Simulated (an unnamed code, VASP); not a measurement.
# Te2Ru in two plane-wave programs, part 2 of 2

Wanted: the spread between two codes on one cell, functional and k mesh. The cell is taken from a series of runs on this material, whose earlier steps may have relaxed, scaled, displaced or heated it; both programs get it as it stands.

VASP 6.6.1 and the unnamed code.

So far: Starting point; the unnamed code: relaxation of cell and atoms, PBE with D3(BJ).

**3. VASP: relaxation of cell and atoms, PBE with D3(BJ)**

Level of this step: PBE with D3(BJ), no spin polarisation; plane waves and PAW (Te, Ru_pv) (VASP).

The same cell, functional, mesh and smearing now go to VASP, with its own data sets.

Lines of VASP's logs that name or quote its potential files are left out.

INCAR reads:

```
SYSTEM = Te2Ru
PREC = Accurate
ENCUT = 500
EDIFF = 1E-07
NELM = 120
ISMEAR = 0
SIGMA = 0.1
LREAL = .FALSE.
ALGO = Normal
GGA = PE
IVDW = 12
NBANDS = 64
LASPH = .TRUE.
LORBIT = 11
LWAVE = .FALSE.
LCHARG = .FALSE.
ISIF = 3
IBRION = 2
NSW = 80
EDIFFG = -0.005
GGA_COMPAT = .FALSE.
NELMIN = 4
KPAR = 2
```

POSCAR reads:

```
Te2Ru
1.0
    6.3910000000      0.0000000000      0.0000000000
    0.0000000000      6.3910000000      0.0000000000
    0.0000000000      0.0000000000      6.3910000000
Te Ru
8 4
Direct
    0.3730599280      0.3730599280      0.3730599280
    0.1269400720      0.6269400720      0.8730599280
    0.8730599280      0.1269400720      0.6269400720
    0.6269400720      0.8730599280      0.1269400720
    0.6269400720      0.6269400720      0.6269400720
    0.8730599280      0.3730599280      0.1269400720
    0.1269400720      0.8730599280      0.3730599280
    0.3730599280      0.1269400720      0.8730599280
    0.0000000000      0.0000000000      0.0000000000
    0.5000000000      0.0000000000      0.5000000000
    0.5000000000      0.5000000000      0.0000000000
    0.0000000000      0.5000000000      0.5000000000
```

KPOINTS reads:

```
Automatic mesh
0
Gamma
6 6 6
0 0 0
```

PAW data sets: Te and Ru_pv (PBE family, release 64).

On the command line:

```bash
$ mpirun -np 2 vasp_std
```

Numbers of over 12 decimals in the logs are rounded to 6 here.

Log:

```text
[banner, memory and clock lines left out]
running    2 mpi-ranks, on    1 nodes
 distrk:  each k-point on    1 cores,    2 groups
 distr:  one band on    1 cores,    1 groups

 POSCAR found type information on POSCAR TeRu
 POSCAR found :  2 types and      12 ions
 LDA part: xc-table for (Slater+PW92), standard interpolation
 POSCAR, INCAR and KPOINTS ok, starting setup
 FFT: planning ... GRIDC
 FFT: planning ... GRID_SOFT
 FFT: planning ... GRID
 WAVECAR not read
 entering main loop
       N       E                     dE             d eps       ncg     rms          rms(c)
DAV:   1     0.823859607697E+03    0.82386E+03   -0.51255E+04  3648   0.144E+03
DAV:   2    -0.710101908480E+01   -0.83096E+03   -0.80323E+03  3512   0.349E+02
DAV:   3    -0.651467072641E+02   -0.58046E+02   -0.56497E+02  3688   0.800E+01
DAV:   4    -0.668869460874E+02   -0.17402E+01   -0.17312E+01  3512   0.134E+01
DAV:   5    -0.669309324677E+02   -0.43986E-01   -0.43980E-01  3936   0.225E+00    0.219E+01
DAV:   6    -0.660073673790E+02    0.92357E+00   -0.86738E-01  3336   0.472E+00    0.118E+01
DAV:   7    -0.657274239619E+02    0.27994E+00   -0.85917E-01  3200   0.355E+00    0.237E+00
DAV:   8    -0.657055926716E+02    0.21831E-01   -0.24137E-01  3152   0.251E+00    0.158E+00
DAV:   9    -0.657028496758E+02    0.27430E-02   -0.15586E-02  3296   0.559E-01    0.782E-01
DAV:  10    -0.657020225389E+02    0.82714E-03   -0.67016E-03  3216   0.426E-01    0.248E-01
DAV:  11    -0.657021066647E+02   -0.84126E-04   -0.29370E-04  3272   0.913E-02    0.670E-02
DAV:  12    -0.657021056513E+02    0.10134E-05   -0.23725E-05  3480   0.199E-02    0.208E-02
DAV:  13    -0.657020984575E+02    0.71937E-05   -0.10971E-05  3240   0.182E-02    0.417E-03
DAV:  14    -0.657020981691E+02    0.28841E-06   -0.76224E-07  3192   0.289E-03    0.375E-03
DAV:  15    -0.657020980651E+02    0.10398E-06   -0.55004E-08  1560   0.916E-04    0.114E-03
DAV:  16    -0.657020981774E+02   -0.11229E-06   -0.25899E-08  1536   0.611E-04    0.411E-04
DAV:  17    -0.657020982479E+02   -0.70493E-07   -0.60574E-09  1536   0.288E-04
   1 F= -.72568540E+02 E0= -.72567809E+02  d E =-.725685E+02
[...]
2 F= -.72573747E+02 E0= -.72572922E+02  d E =-.520773E-02
[...]
3 F= -.72574183E+02 E0= -.72573341E+02  d E =-.564308E-02
[...]
4 F= -.72573930E+02 E0= -.72573082E+02  d E =0.252748E-03
 trial-energy change:    0.000253  1 .order    0.000218   -0.000808    0.001244
 step:   0.3997(harm=  0.4250)  dis= 0.00023  next Energy=   -72.574330 (dE=-0.148E-03)
 bond charge predicted
       N       E                     dE             d eps       ncg     rms          rms(c)
DAV:   1    -0.657048398144E+02    0.68620E-02   -0.94416E-02  3176   0.178E+00    0.644E-01
DAV:   2    -0.657027474985E+02    0.20923E-02   -0.53709E-02  3176   0.127E+00    0.423E-01
DAV:   3    -0.656990744578E+02    0.36730E-02   -0.10386E-02  3160   0.579E-01    0.103E-01
DAV:   4    -0.656990298580E+02    0.44600E-04   -0.10201E-03  3112   0.866E-02    0.439E-02
DAV:   5    -0.656990074564E+02    0.22402E-04   -0.17497E-04  3256   0.665E-02    0.340E-02
DAV:   6    -0.656990174747E+02   -0.10018E-04   -0.18389E-05  3368   0.208E-02    0.152E-02
DAV:   7    -0.656990171345E+02    0.34020E-06   -0.39964E-06  3256   0.110E-02    0.970E-03
DAV:   8    -0.656990170488E+02    0.85707E-07   -0.35524E-07  2512   0.223E-03
   5 F= -.72574332E+02 E0= -.72573488E+02  d E =-.149006E-03
 curvature:  -0.23 expect dE=-0.605E-06 dE for cont linesearch -0.468E-06
 trial: gam=-0.05431 g(F)=  0.161E-08 g(S)=  0.260E-05 ort = 0.406E-04 (trialstep = 0.944E+00)
 search vector abs. value=  0.610E-06
 reached required accuracy - stopping structural energy minimisation
```

From OUTCAR (step 3):

```text
ion  position               nearest neighbor table
   1  0.373  0.373  0.373-  10 2.65  11 2.65  12 2.65   5 2.81   6 3.56   7 3.56   8 3.56   8 3.56
                             7 3.56   6 3.56
   2  0.127  0.627  0.873-   9 2.65  11 2.65  12 2.65   6 2.81   5 3.56   7 3.56   8 3.56   7 3.56
                             8 3.56   5 3.56
   3  0.873  0.127  0.627-   9 2.65  10 2.65  12 2.65   7 2.81   6 3.56   5 3.56   8 3.56   6 3.56
                             5 3.56   8 3.56
   4  0.627  0.873  0.127-   9 2.65  10 2.65  11 2.65   8 2.81   6 3.56   7 3.56   5 3.56   5 3.56
                             6 3.56   7 3.56
   5  0.627  0.627  0.627-  10 2.65  11 2.65  12 2.65   1 2.81   2 3.56   3 3.56   4 3.56   4 3.56
                             3 3.56   2 3.56
   6  0.873  0.373  0.127-   9 2.65  11 2.65  12 2.65   2 2.81   1 3.56   3 3.56   4 3.56   3 3.56
                             4 3.56   1 3.56
   7  0.127  0.873  0.373-   9 2.65  10 2.65  12 2.65   3 2.81   2 3.56   1 3.56   4 3.56   2 3.56
                             1 3.56   4 3.56
   8  0.373  0.127  0.873-   9 2.65  10 2.65  11 2.65   4 2.81   2 3.56   3 3.56   1 3.56   1 3.56
                             2 3.56   3 3.56
   9  0.000  0.000  0.000-   2 2.65   3 2.65   4 2.65   6 2.65   7 2.65   8 2.65
  10  0.500  0.000  0.500-   1 2.65   3 2.65   4 2.65   5 2.65   7 2.65   8 2.65
  11  0.500  0.500  0.000-   1 2.65   2 2.65   4 2.65   5 2.65   6 2.65   8 2.65
  12  0.000  0.500  0.500-   1 2.65   2 2.65   3 2.65   5 2.65   6 2.65   7 2.65

  LATTYP: Found a simple cubic cell.
 ALAT       =     6.3910000000

 Subroutine GETGRP returns: Found 24 space group operations
 (whereof  6 operations were pure point group operations)

The static configuration has the point symmetry S_6 .
 The point group associated with its full space group is T_h .

 Found     24 irreducible k-points:

   k-points           NKPTS =     24   k-points in BZ     NKDIM =     24   number of bands    NBANDS=     64

   dimension x,y,z NGX =    48 NGY =   48 NGZ =   48
   dimension x,y,z NGXF=    96 NGYF=   96 NGZF=   96

   ENCUT  =  500.0 eV  36.75 Ry    6.06 a.u.  11.65 11.65 11.65*2*pi/ulx,y,z

   NELECT =     104.0000    total number of electrons

 k-points in reciprocal lattice and weights: Automatic mesh
   0.00000000  0.00000000  0.00000000       0.005
   0.16666667  0.00000000  0.00000000       0.028
   0.33333333  0.00000000  0.00000000       0.028
   0.50000000  0.00000000  0.00000000       0.014
   0.16666667  0.16666667  0.00000000       0.056
   0.33333333  0.16666667  0.00000000       0.056
  -0.16666667  0.33333333  0.00000000       0.056
   0.50000000  0.16666667  0.00000000       0.028
  -0.16666667  0.50000000  0.00000000       0.028
[...]
0.50000000  0.50000000  0.33333333       0.028
   0.50000000  0.50000000  0.50000000       0.005

 Edisp (eV)   -6.86223

 average (electrostatic) potential at core
       1 -85.2385       2 -85.2385       3 -85.2385       4 -85.2385       5 -85.2385
       6 -85.2385       7 -85.2385       8 -85.2385       9 -69.3840      10 -69.3840
      11 -69.3840      12 -69.3840

 E-fermi :   9.4006

 k-point     1 :       0.0000    0.0000    0.0000
  band No.  band energies     occupation
    ...
     49       8.7667      2.00000
     50       9.0024      2.00000
     51       9.0024      2.00000
     52       9.0024      2.00000
     53       9.2996      1.84666
     54      10.7457      0.00000
     55      10.7457      0.00000
     56      10.7457      0.00000
     57      12.2113      0.00000
     58      12.2113      0.00000
    ...

 k-point     2 :       0.1667    0.0000    0.0000
  band No.  band energies     occupation
    ...
     48       8.6481      2.00000
     49       8.9201      2.00000
     50       8.9879      2.00000
     51       9.0043      2.00000
     52       9.1290      1.99988
     53       9.6454      0.00054
     54      10.7081      0.00000
     55      10.7711      0.00000
     56      10.8268      0.00000
     57      11.8984      0.00000
    ...

 k-point     3 :       0.3333    0.0000    0.0000
  band No.  band energies     occupation
    ...
     48       8.8058      2.00000
     49       8.8875      2.00000
     50       9.0555      2.00000
     51       9.2013      1.99517
     52       9.2580      1.95617
     53      10.2754      0.00000
     54      10.7024      0.00000
     55      10.9103      0.00000
     56      11.1703      0.00000
     57      11.6102      0.00000
    ...

 Edisp (eV)   -6.87531

  Total       0.01467     0.01467     0.01467     0.00000     0.00000    -0.00000
  in kB       0.09016     0.09016     0.09016     0.00000     0.00000    -0.00000
  external pressure =        0.09 kB  Pullay stress =        0.00 kB

  energy-cutoff  :      500.00
  volume of cell :      260.69
      direct lattice vectors                 reciprocal lattice vectors
     6.388136280 -0.000000000 -0.000000000     0.156540180 -0.000000000  0.000000000
     0.000000000  6.388136280 -0.000000000     0.000000000  0.156540180 -0.000000000
    -0.000000000  0.000000000  6.388136280     0.000000000  0.000000000  0.156540180

 POSITION                                       TOTAL-FORCE (eV/Angst)
 -----------------------------------------------------------------------------------
      2.37733      2.37733      2.37733         0.000037      0.000037      0.000037
      0.81674      4.01081      5.57140        -0.000037     -0.000037      0.000037
      5.57140      0.81674      4.01081         0.000037     -0.000037     -0.000037
      4.01081      5.57140      0.81674        -0.000037      0.000037     -0.000037
      4.01081      4.01081      4.01081        -0.000037     -0.000037     -0.000037
      5.57140      2.37733      0.81674         0.000037      0.000037     -0.000037
      0.81674      5.57140      2.37733        -0.000037      0.000037      0.000037
      2.37733      0.81674      5.57140         0.000037     -0.000037      0.000037
     -0.00000      0.00000      0.00000        -0.000000     -0.000000      0.000000
      3.19407      0.00000      3.19407        -0.000000     -0.000000      0.000000
      3.19407      3.19407     -0.00000        -0.000000     -0.000000      0.000000
      0.00000      3.19407      3.19407        -0.000000     -0.000000      0.000000
 -----------------------------------------------------------------------------------
    total drift:                                0.000000      0.000000     -0.000000

  FREE ENERGIE OF THE ION-ELECTRON SYSTEM (eV)
  ---------------------------------------------------
  free  energy   TOTEN  =       -72.5743316826 eV

  energy  without entropy=      -72.5726437083  energy(sigma->0) =      -72.57348770

 reached required accuracy - stopping structural energy minimisation

 total charge
# of ion       s       p       d       tot
------------------------------------------
    1        1.366   1.924   0.099   3.388
    2        1.366   1.924   0.099   3.388
    3        1.366   1.924   0.099   3.388
    4        1.366   1.924   0.099   3.388
    5        1.366   1.924   0.099   3.388
    6        1.366   1.924   0.099   3.388
    7        1.366   1.924   0.099   3.388
    8        1.366   1.924   0.099   3.388
    9        0.305   6.251   6.174  12.730
   10        0.305   6.251   6.174  12.730
   11        0.305   6.251   6.174  12.730
   12        0.305   6.251   6.174  12.730
--------------------------------------------------
tot         12.146  40.393  25.487  78.025

[... 3 further parts left out ...]
```

CONTCAR:

```
Te2Ru
   1.00000000000000
     6.3881362802301593   -0.0000000000000000   -0.0000000000000000
     0.0000000000000000    6.3881362802301593   -0.0000000000000000
    -0.0000000000000000    0.0000000000000000    6.3881362802301593
  Te              Ru
     8     4
Direct
     0.3721478190228339    0.3721478190228339    0.3721478190228339
     0.1278521809771661    0.6278521809771660    0.8721478190228340
     0.8721478190228340    0.1278521809771661    0.6278521809771660
     0.6278521809771660    0.8721478190228340    0.1278521809771661
     0.6278521809771660    0.6278521809771660    0.6278521809771660
     0.8721478190228340    0.3721478190228339    0.1278521809771661
     0.1278521809771661    0.8721478190228340    0.3721478190228339
     0.3721478190228339    0.1278521809771661    0.8721478190228340
     0.0000000000000000    0.0000000000000000    0.0000000000000000
     0.5000000000000000    0.0000000000000000    0.5000000000000000
     0.5000000000000000    0.5000000000000000    0.0000000000000000
     0.0000000000000000    0.5000000000000000    0.5000000000000000
```

This run has no spin polarisation, so a moment on Ru, if there is one, isn't seen.

**4. Differences**

Known differences besides the potentials themselves: the data sets hold 192 valence electrons in the unnamed code (on its default PAW (the set named soft_2) files) and 104 in VASP; the cutoff is 420 eV in the unnamed code and 500 eV in VASP; the unnamed code adds a Pulay correction to the stress that steers its cell, VASP none. Total energies have different zeros and are not compared.

The two programs side by side:

| quantity | unnamed code | VASP | difference |
| --- | --- | --- | --- |
| volume (Å³) | 261.13 | 260.69 | +0.17 % |
| edge a after relaxation, in the typed setting (Å) | 6.392 | 6.388 | +0.06 % |

**5. Results**

| Property | Result |
| --- | --- |
| difference in volume (relaxation of cell and atoms, PBE with D3(BJ)) | 0.17 % |

What this shows: The difference in volume is 0.17 % (relaxation of cell and atoms, PBE with D3(BJ)), within the 1.2 % picked in this series as the mark of a large difference, as far as the stopping tolerances let one tell. The data sets hold unlike numbers of valence electrons (192 in the unnamed code and 104 in VASP), so part of the differences may come from the potentials. 1 further pair of this series is not shown here. How closely two codes agree says nothing of how well the functional describes the real material.

[Lines on the potential files, build, host, timing and source positions are cut from VASP's logs without a mark.]

[Logs are printed without paths, hosts, clocks, repeated set-up lines and the standing remarks that a program may print on its own settings, such as how far it seeks lower states.]

[Hosts, paths, dates, database ids (printed as entryN), source tags and the programs' standing remarks are cut or masked in the printed files.]

[VASP runs that did not converge can be left out without a line of their own.]
